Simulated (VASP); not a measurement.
# SrSi2Ag2 (I4/mmm) in VASP: a series of runs

SrSi2Ag2 is run at these levels: PBEsol; tasks: single point.

All numbers are computed with VASP 6.6.1; they aren't measurements. Logs are shortened: lines on timing, memory, paths and dates and some standing lists are left out, and cuts for length are marked.

### Step 1. The cell of the first run

Symmetry: I4/mmm, No. 139, tetragonal system. The conventional cell has a = 4.234 Å, b = 4.234 Å, c = 10.242 Å, α = 90.00°, β = 90.00°, γ = 90.00°. Sr (site symmetry 4/mmm) has 10 Si at 3.21 to 3.97 Å and 8 Ag at 3.32 Å and 4 Sr at 4.23 Å within 4.3 Å. Si (site symmetry 4mm) has 1 Si at 2.29 Å and 4 Ag at 2.55 Å within 3.0 Å. Within 3.4 Å of Ag (site symmetry -4m2) lie 4 Si at 2.55 Å and 4 Ag at 2.99 Å and 4 Sr at 3.32 Å.

### Step 2. Single point, PBEsol (18.36 Å³/atom)

Input file INCAR:

```
SYSTEM = SrSi2Ag2
PREC = Accurate
ENCUT = 520
EDIFF = 1E-6
ISMEAR = 0
SIGMA = 0.1
LREAL = .False.
LASPH = .True.
NELM = 60
ALGO = Fast
ISIF = 2
LWAVE = .False.
LCHARG = .True.
GGA = PS
LELF = .True.
LVHAR = .True.
NBANDS = 28
```

Input file KPOINTS:

```
Automatic mesh
0
Gamma
  12 12 12
  0 0 0
```

Input file POSCAR:

```
SrSi2Ag2
1.0
   -2.1169000378      2.1169000378      5.1207828255
    2.1169000378     -2.1169000378      5.1207828255
    2.1169000378      2.1169000378     -5.1207828255
Sr Si Ag
1 2 2
Direct
    0.0000000000      0.0000000000      0.0000000000
    0.3880935409      0.3880935409      0.0000000000
    0.6119064591      0.6119064591      0.0000000000
    0.7500000000      0.2500000000      0.5000000000
    0.2500000000      0.7500000000      0.5000000000
```

Potentials or basis: VASP PAW PBE potentials, release 64 (Sr_sv, Si, Ag).

Started as:

```
> cat potpaw_PBE.64/Sr_sv/POTCAR potpaw_PBE.64/Si/POTCAR potpaw_PBE.64/Ag/POTCAR > POTCAR
> mpirun -np 1 vasp_std > vasp.out
```

OUTCAR:

```text
SYSTEM = SrSi2Ag2
   PREC = Accurate
   ENCUT = 520
   EDIFF = 1E-6
   ISMEAR = 0
   LREAL = .False.
   LASPH = .True.
   NELM = 60
   ISIF = 2
   GGA = PS

 ion  position               nearest neighbor table
   1  0.000  0.000  0.000-   3 3.21   3 3.21   3 3.21   2 3.21   3 3.21   2 3.21   2 3.21   2 3.21
                             5 3.32   4 3.32   5 3.32   4 3.32   4 3.32   4 3.32   5 3.32   5 3.32
   2  0.388  0.388  0.000-   3 2.29   4 2.55   5 2.55   5 2.55   4 2.55   1 3.21   1 3.21   1 3.21
                             1 3.21   1 3.97
   3  0.612  0.612  0.000-   2 2.29   4 2.55   5 2.55   4 2.55   5 2.55   1 3.21   1 3.21   1 3.21
                             1 3.21   1 3.97
   4  0.750  0.250  0.500-   2 2.55   3 2.55   2 2.55   3 2.55   5 2.99   5 2.99   5 2.99   5 2.99
                             1 3.32   1 3.32   1 3.32   1 3.32
   5  0.250  0.750  0.500-   2 2.55   3 2.55   2 2.55   3 2.55   4 2.99   4 2.99   4 2.99   4 2.99
                             1 3.32   1 3.32   1 3.32   1 3.32

  LATTYP: Found a body centered tetragonal cell.
 ALAT       =     4.2338000756
 C/A-ratio  =     2.4190007719

  Lattice vectors:

 A1 = (  -2.1169000378,   2.1169000378,   5.1207828255)
 A2 = (   2.1169000378,  -2.1169000378,   5.1207828255)
 A3 = (   2.1169000378,   2.1169000378,  -5.1207828255)

Analysis of symmetry for initial positions (statically):
=====================================================================
 Subroutine PRICEL returns:
 Original cell was already a primitive cell.

 Routine SETGRP: Setting up the symmetry group for a
 body centered tetragonal supercell.

 Subroutine GETGRP returns: Found 16 space group operations
 (whereof 16 operations were pure point group operations)
 out of a pool of 16 trial point group operations.

The static configuration has the point symmetry D_4h.

Analysis of symmetry for dynamics (positions and initial velocities):
=====================================================================
 Subroutine PRICEL returns:
 Original cell was already a primitive cell.

 Routine SETGRP: Setting up the symmetry group for a
 body centered tetragonal supercell.

 Subroutine GETGRP returns: Found 16 space group operations
 (whereof 16 operations were pure point group operations)
 out of a pool of 16 trial point group operations.

The dynamic configuration has the point symmetry D_4h.

 Subroutine INISYM returns: Found 16 space group operations
 (whereof 16 operations are pure point group operations),
 and found     1 'primitive' translations

----------------------------------------------------------------------------------------

                                     Primitive cell
[... 104 lines left out ...]
   ISYM   =      2    0-nonsym 1-usesym 2-fastsym
   POTIM  = 0.5000    time-step for ionic-motion
   TEBEG  =    0.0;   TEEND  =   0.0 temperature during run
   PSTRESS=    0.0 pullay stress
   NELECT =      40.0000    total number of electrons
   NUPDOWN=      -1.0000    fix difference up-down
   EMIN   =  10.00;   EMAX   =-10.00  energy-range for DOS
   EFERMI =   0.00;   METHOD = LEGACY
   ISMEAR =     0;   SIGMA  =   0.10  broadening in eV -4-tet -1-fermi 0-gaus
   EFERMI_NEDOS =   21; number of points for ismear=-14 and -15
   IALGO  =     68    algorithm
   IMIX   =      4    mixing-type and parameters
     AMIX     =   0.40;   BMIX     =  1.00
     AMIX_MAG =   1.60;   BMIX_MAG =  1.00
  volume/ion in A,a.u.               =      18.36       123.89
  Fermi-wavevector in a.u.,A,eV,Ry     =   1.241164  2.345460 20.959610  1.540488
  Thomas-Fermi vector in A             =   2.375573
   LORBIT       =      0    0 simple, 1 ext, 2 COOP (PROOUT), +10 PAW based schemes
   GGA     = PS    functional components
   LHFCALC =     F    Hartree Fock is set to
   AEXX    =    0.0000 exact exchange contribution
   IVDW    =     0    specifies the selected vdW correction
   LEPSILON=     F    determine dielectric tensor
   LRPA    =     F    only Hartree local field effects (RPA)
 non-spin polarized calculation
 RMM-DIIS sequential band-by-band and
 Gauss-broadening in eV      SIGMA  =   0.10
  energy-cutoff  :      520.00
  volume of cell :       91.79
 maximum number of plane-waves:      2490
 NGX is ok and might be reduce to    48
   NGX = 23   NGY = 23   NGZ = 23

 number of electron      40.0000000 magnetization

 Free energy of the ion-electron system (eV)
  ---------------------------------------------------
  ext. energy  EPLUGINS =         0.00000000
  ---------------------------------------------------
  free energy    TOTEN  =       -21.62973106 eV

  energy without entropy =      -21.62366215  energy(sigma->0) =      -21.62669661

 E-fermi :   7.2313     XC(G=0): -11.1726

 val. band max:        7.2302045863   @ k =  -0.2500   0.3333   0.0833
 cond. band min:       7.2401570738   @ k =  -0.4167   0.4167   0.2500
 fundamental gap:      0.0099524875
 Fermi energy:         7.2312541668

 k-point     1 :       0.0000    0.0000    0.0000
  band No.  band energies     occupation
      1     -27.1896      2.00000
      2      -9.4171      2.00000
      3      -9.3048      2.00000
      4      -9.3048      2.00000
      5      -3.2361      2.00000
      6      -0.7547      2.00000
[... 733 lines left out ...]
     27      13.0358      0.00000
     28      13.8021      0.00000

 [... further k-points ...]

------------------------ aborting loop because EDIFF is reached ----------------------------------------

  FORCE on cell =-STRESS in cart. coord.  units (eV):
  Direction    XX          YY          ZZ          XY          YZ          ZX
  --------------------------------------------------------------------------------------
  -------------------------------------------------------------------------------------
  Total        3.4832585      3.4832585      3.5268648      0.0000000      0.0000000      0.0000000
  in kB       60.7993913     60.7993913     61.5605299      0.0000000      0.0000000      0.0000000
  external PRESSURE =      61.0531042 kB  Pullay stress =       0.0000000 kB

 VOLUME and BASIS-vectors are now :
 -----------------------------------------------------------------------------
  energy-cutoff  :      520.00
  volume of cell :       91.79
      direct lattice vectors                 reciprocal lattice vectors
    -2.116900038  2.116900038  5.120782826     0.000000000  0.236194431  0.097641321
     2.116900038 -2.116900038  5.120782826     0.236194431  0.000000000  0.097641321
     2.116900038  2.116900038 -5.120782826     0.236194431  0.236194431  0.000000000

 POSITION                                       TOTAL-FORCE (eV/Angst)
 -----------------------------------------------------------------------------------
      0.00000      0.00000      0.00000         0.000000      0.000000     -0.000000
      0.00000      0.00000      3.97469        -0.000000     -0.000000     -0.014998
      0.00000      0.00000      6.26688        -0.000000     -0.000000      0.014998
      0.00000      2.11690      2.56039         0.000000      0.000000     -0.000000
      2.11690      0.00000      2.56039         0.000000      0.000000     -0.000000
 -----------------------------------------------------------------------------------
    total drift:                                0.000000     -0.000000      0.000000

  FREE ENERGIE OF THE ION-ELECTRON SYSTEM (eV)
  ---------------------------------------------------
  free  energy   TOTEN  =       -21.6297310615 eV

  energy  without entropy=      -21.6236621494  energy(sigma->0) =      -21.62669661
```

Wall time 17 min (1 thread of Intel Xeon Platinum 8488C (Sapphire Rapids), shared host); peak memory 0.63 GiB.

Results:

```
Free energy            : -21.6297 eV
Pressure               : 6.1 GPa
Largest force          : 0.015 eV/Å
Band gap on the k mesh : zero (bands 20 and 21 overlap by 3.13 eV)
```

Forces on the atoms (eV/Å):
```
Sr   0.000  0.000  0.000
Si   0.000  0.000 -0.015
Si   0.000  0.000  0.015
Ag   0.000  0.000  0.000
Ag   0.000  0.000  0.000
```

Levels at points of the mesh, in eV from the Fermi level:
```csv
k point,band 16,band 17,band 18,band 19,band 20,band 21,band 22,band 23,band 24,band 25
"(0.00, 0.00, 0.00)",-3.82,-3.73,-1.09,-1.09,0.46,0.73,0.73,3.22,3.87,4.23
"(0.50, 0.00, 0.00)",-5.13,-3.92,-2.79,-0.82,0.64,1.62,2.02,3.38,3.52,3.57
"(0.50, 0.50, 0.00)",-4.16,-3.10,-2.44,-2.17,-2.10,-1.12,2.74,3.46,4.08,5.44
"(0.50, 0.50, 0.50)",-3.82,-1.42,-1.42,-0.22,0.62,2.93,2.96,3.10,3.10,4.00
```

Caveat: the cell stands under pressure; the PAW data sets were made with another functional, which shifts forces and pressure a little.

### Step 3. Single point, PBEsol (18.94 Å³/atom)

This run uses another cell than the first one, of 18.94 Å³/atom.

Input file INCAR:

```
SYSTEM = SrSi2Ag2
  PREC = Accurate
  ENCUT = 520
  EDIFF = 1E-7
  ISMEAR = 0
  SIGMA = 0.1
  LREAL = .FALSE.
  LASPH = .TRUE.
  NELM = 100
  ALGO = Fast
  ISIF = 2
  LWAVE = .FALSE.
  LCHARG = .FALSE.
  GGA = PS
  NBANDS = 28
```

Input file KPOINTS:

```
Automatic mesh
0
G
  12 12 12
  0 0 0
```

Input file POSCAR:

```
SrSi2Ag2
1.0
   -2.1422579185      2.1422579185      5.1598541509
    2.1422579185     -2.1422579185      5.1598541509
    2.1422579185      2.1422579185     -5.1598541509
Sr Si Ag
1 2 2
Direct
    0.0000000000      0.0000000000      0.0000000000
    0.3878412459      0.3878412459      0.0000000000
    0.6121587541      0.6121587541      0.0000000000
    0.7500000000      0.2500000000      0.5000000000
    0.2500000000      0.7500000000      0.5000000000
```

Potentials or basis: VASP PAW PBE potentials, release 64 (Sr_sv, Si, Ag).

Started as:

```
> cat potpaw_PBE.64/Sr_sv/POTCAR potpaw_PBE.64/Si/POTCAR potpaw_PBE.64/Ag/POTCAR > POTCAR
> mpirun -np 1 vasp_std > vasp.out
```

Run time: 21 min. Hardware: 1 thread of Intel Xeon Platinum 8488C (Sapphire Rapids), shared host; peak memory 0.63 GiB.

The run converged. Its results:

| Quantity | Value |
| --- | --- |
| Free energy | -21.7113 eV |
| Pressure | 2.8 GPa |
| Largest force | 0.015 eV/Å |
| Band gap on the k mesh | zero (bands 20 and 21 overlap by 3.05 eV) |

Forces on the atoms (eV/Å):
```
Sr   0.000  0.000  0.000
Si   0.000  0.000 -0.015
Si   0.000  0.000  0.015
Ag   0.000  0.000  0.000
Ag   0.000  0.000  0.000
```

Stress tensor (GPa, compression positive):
```
2.81 0.00 0.00
0.00 2.81 0.00
0.00 0.00 2.88
```

Levels at points of the mesh, in eV from the Fermi level:
| k point | band 18 | band 19 | band 20 | band 21 | band 22 | band 23 |
| --- | --- | --- | --- | --- | --- | --- |
| (0.00, 0.00, 0.00) | -1.05 | -1.05 | 0.53 | 0.68 | 0.68 | 3.09 |
| (0.50, 0.00, 0.00) | -2.75 | -0.79 | 0.61 | 1.62 | 1.93 | 3.24 |
| (0.50, 0.50, 0.00) | -2.46 | -2.17 | -2.08 | -1.03 | 2.65 | 3.40 |
| (0.50, 0.50, 0.50) | -1.41 | -0.17 | 0.62 | 2.74 | 2.80 | 3.00 |

Caveat: the PAW data sets were made with another functional, which shifts forces and pressure a little.

### Step 4. Single point, PBEsol (20.12 Å³/atom)

This run uses another cell than the first one, of 20.12 Å³/atom.

Input file INCAR:

```
  ALGO = Fast
  EDIFF = 1E-6
  ENCUT = 520
  GGA = PS
  ISIF = 2
  ISMEAR = 0
  LASPH = True
  LCHARG = False
  LREAL = False
  LWAVE = False
  NBANDS = 28
  NELM = 80
  PREC = Accurate
  SIGMA = 0.1
```

Input file KPOINTS:

```
k-points
0
Gamma
  12 12 12
```

Input file POSCAR:

```
SrSi2Ag2
1.0
   -2.1910929753      2.1910929753      5.2375094196
    2.1910929753     -2.1910929753      5.2375094196
    2.1910929753      2.1910929753     -5.2375094196
Sr Si Ag
1 2 2
Direct
    0.0000000000      0.0000000000      0.0000000000
    0.3874131085      0.3874131085      0.0000000000
    0.6125868915      0.6125868915      0.0000000000
    0.7500000000      0.2500000000      0.5000000000
    0.2500000000      0.7500000000      0.5000000000
```

Potentials or basis: VASP PAW PBE potentials, release 64 (Sr_sv, Si, Ag).

Started as:

```
> cat potpaw_PBE.64/Sr_sv/POTCAR potpaw_PBE.64/Si/POTCAR potpaw_PBE.64/Ag/POTCAR > POTCAR
> mpirun -np 1 vasp_std > vasp.out
```

OUTCAR:

```text
EDIFF = 1E-6
   ENCUT = 520
   GGA = PS
   ISIF = 2
   ISMEAR = 0
   LASPH = True
   LREAL = False
   NELM = 80
   PREC = Accurate

 ion  position               nearest neighbor table
   1  0.000  0.000  0.000-   3 3.32   3 3.32   3 3.32   2 3.32   3 3.32   2 3.32   2 3.32   2 3.32
                             5 3.41   4 3.41   5 3.41   4 3.41   4 3.41   4 3.41   5 3.41   5 3.41
   2  0.387  0.387  0.000-   3 2.36   4 2.62   5 2.62   5 2.62   4 2.62   1 3.32   1 3.32   1 3.32
                             1 3.32   1 4.06
   3  0.613  0.613  0.000-   2 2.36   4 2.62   5 2.62   4 2.62   5 2.62   1 3.32   1 3.32   1 3.32
                             1 3.32   1 4.06
   4  0.750  0.250  0.500-   2 2.62   3 2.62   2 2.62   3 2.62   5 3.10   5 3.10   5 3.10   5 3.10
                             1 3.41   1 3.41   1 3.41   1 3.41
   5  0.250  0.750  0.500-   2 2.62   3 2.62   2 2.62   3 2.62   4 3.10   4 3.10   4 3.10   4 3.10
                             1 3.41   1 3.41   1 3.41   1 3.41

  LATTYP: Found a body centered tetragonal cell.
 ALAT       =     4.3821859506
 C/A-ratio  =     2.3903638406

  Lattice vectors:

 A1 = (  -2.1910929753,   2.1910929753,   5.2375094196)
 A2 = (   2.1910929753,  -2.1910929753,   5.2375094196)
[... 187 lines left out ...]
 cond. band min:       6.3073118533   @ k =   0.1667   0.0833   0.0833
 fundamental gap:      0.0109922594
 Fermi energy:         6.3012472671

 k-point     1 :       0.0000    0.0000    0.0000
  band No.  band energies     occupation
      1     -28.4271      2.00000
      2     -10.5754      2.00000
      3     -10.4945      2.00000
      4     -10.4945      2.00000
      5      -3.6695      2.00000
      6      -1.1814      2.00000
[... 733 lines left out ...]
     27      11.7341      0.00000
     28      12.3760      0.00000

 [... further k-points ...]

------------------------ aborting loop because EDIFF is reached ----------------------------------------

  FORCE on cell =-STRESS in cart. coord.  units (eV):
  Direction    XX          YY          ZZ          XY          YZ          ZX
  --------------------------------------------------------------------------------------
  -------------------------------------------------------------------------------------
  Total       -1.4002666     -1.4002666     -1.3964083      0.0000000     -0.0000000     -0.0000000
  in kB      -22.3056504    -22.3056504    -22.2441889      0.0000000     -0.0000000     -0.0000000
  external PRESSURE =     -22.2851632 kB  Pullay stress =       0.0000000 kB

 VOLUME and BASIS-vectors are now :
 -----------------------------------------------------------------------------
  energy-cutoff  :      520.00
  volume of cell :      100.58
      direct lattice vectors                 reciprocal lattice vectors
    -2.191092975  2.191092975  5.237509420     0.000000000  0.228196615  0.095465222
     2.191092975 -2.191092975  5.237509420     0.228196615  0.000000000  0.095465222
     2.191092975  2.191092975 -5.237509420     0.228196615  0.228196615  0.000000000

 POSITION                                       TOTAL-FORCE (eV/Angst)
 -----------------------------------------------------------------------------------
      0.00000      0.00000      0.00000         0.000000      0.000000     -0.000000
      0.00000      0.00000      4.05816        -0.000000     -0.000000     -0.003802
      0.00000      0.00000      6.41686         0.000000      0.000000      0.003802
      0.00000      2.19109      2.61875         0.000000      0.000000      0.000000
      2.19109      0.00000      2.61875         0.000000      0.000000      0.000000
 -----------------------------------------------------------------------------------
    total drift:                                0.000000     -0.000000      0.000000

  FREE ENERGIE OF THE ION-ELECTRON SYSTEM (eV)
  ---------------------------------------------------
  free  energy   TOTEN  =       -21.7183659849 eV

  energy  without entropy=      -21.7119408510  energy(sigma->0) =      -21.71515342
```

stdout:

```text
POSCAR found type information on POSCAR SrSiAg
 POSCAR found :  3 types and       5 ions
 scaLAPACK will be used
 -----------------------------------------------------------------------------
|                                                                             |
|                                                                             |
|     You enforced a specific xc type in the INCAR file but a different       |
[... 26 lines left out ...]
WARNING in EDDRMM: call to ZHEGV failed, returncode =   6  3     14
WARNING in EDDRMM: call to ZHEGV failed, returncode =   8  4     11
WARNING in EDDRMM: call to ZHEGV failed, returncode =   6  3     17
WARNING in EDDRMM: call to ZHEGV failed, returncode =   6  3     11
WARNING in EDDRMM: call to ZHEGV failed, returncode =   6  3     17
WARNING in EDDRMM: call to ZHEGV failed, returncode =   6  3      7
WARNING in EDDRMM: call to ZHEGV failed, returncode =   8  4      7
```

Run time: 20 min. Hardware: 1 thread of Intel Xeon Platinum 8488C (Sapphire Rapids), shared host; peak memory 0.65 GiB.

Results:

```
Free energy            : -21.7184 eV
Pressure               : -2.2 GPa
Largest force          : 0.004 eV/Å
Band gap on the k mesh : zero (bands 20 and 21 overlap by 2.88 eV)
```

Forces in eV/Å, atoms in the order of the input:
```
Sr   0.000  0.000  0.000
Si   0.000  0.000 -0.004
Si   0.000  0.000  0.004
Ag   0.000  0.000  0.000
Ag   0.000  0.000  0.000
```

Levels at points of the mesh, in eV from the Fermi level:
| k point | band 17 | band 18 | band 19 | band 20 | band 21 | band 22 | band 23 | band 24 |
| --- | --- | --- | --- | --- | --- | --- | --- | --- |
| (0.00, 0.00, 0.00) | -3.53 | -0.96 | -0.96 | 0.59 | 0.59 | 0.66 | 2.86 | 3.31 |
| (0.50, 0.00, 0.00) | -3.68 | -2.68 | -0.75 | 0.56 | 1.61 | 1.79 | 3.01 | 3.22 |
| (0.50, 0.50, 0.00) | -2.84 | -2.48 | -2.17 | -2.03 | -0.89 | 2.48 | 3.30 | 3.64 |
| (0.50, 0.50, 0.50) | -1.39 | -1.39 | -0.10 | 0.61 | 2.40 | 2.48 | 2.83 | 2.83 |

Caveat: the PAW data sets were made with another functional, which shifts forces and pressure a little.

### Step 5. Overview

| cell | further INCAR settings | gap on the mesh (eV) | pressure (GPa) | largest force (eV/Å) |
| --- | --- | --- | --- | --- |
| a = 5.932 Å, angles 138.2, 138.2, 60.6°, 5 atoms, atomic positions A | ALGO = Fast; EDIFF = 1e-06; NBANDS = 28 | none | 6.1 | 0.01 |
| a = 5.984 Å, angles 138.0, 138.0, 60.8°, 5 atoms, atomic positions B | ALGO = Fast; EDIFF = 1e-07; NBANDS = 28 | none | 2.8 | 0.01 |
| a = 6.085 Å, angles 137.8, 137.8, 61.2°, 5 atoms, atomic positions C | ALGO = Fast; EDIFF = 1e-06; NBANDS = 28 | none | -2.2 | - |

Alike in all rows: task single point; level PBEsol; potentials or basis VASP PAW PBE potentials, release 64 (Sr_sv, Si, Ag); no spin polarisation; k mesh 12 × 12 × 12; cutoff (eV) 520; smearing gaussian 0.1 eV.

Caveats: the PAW data sets were made with another functional, which shifts forces and pressure a little; the cell stands under pressure (at least some runs).

Absolute energies hang on the potentials; compare differences alone.
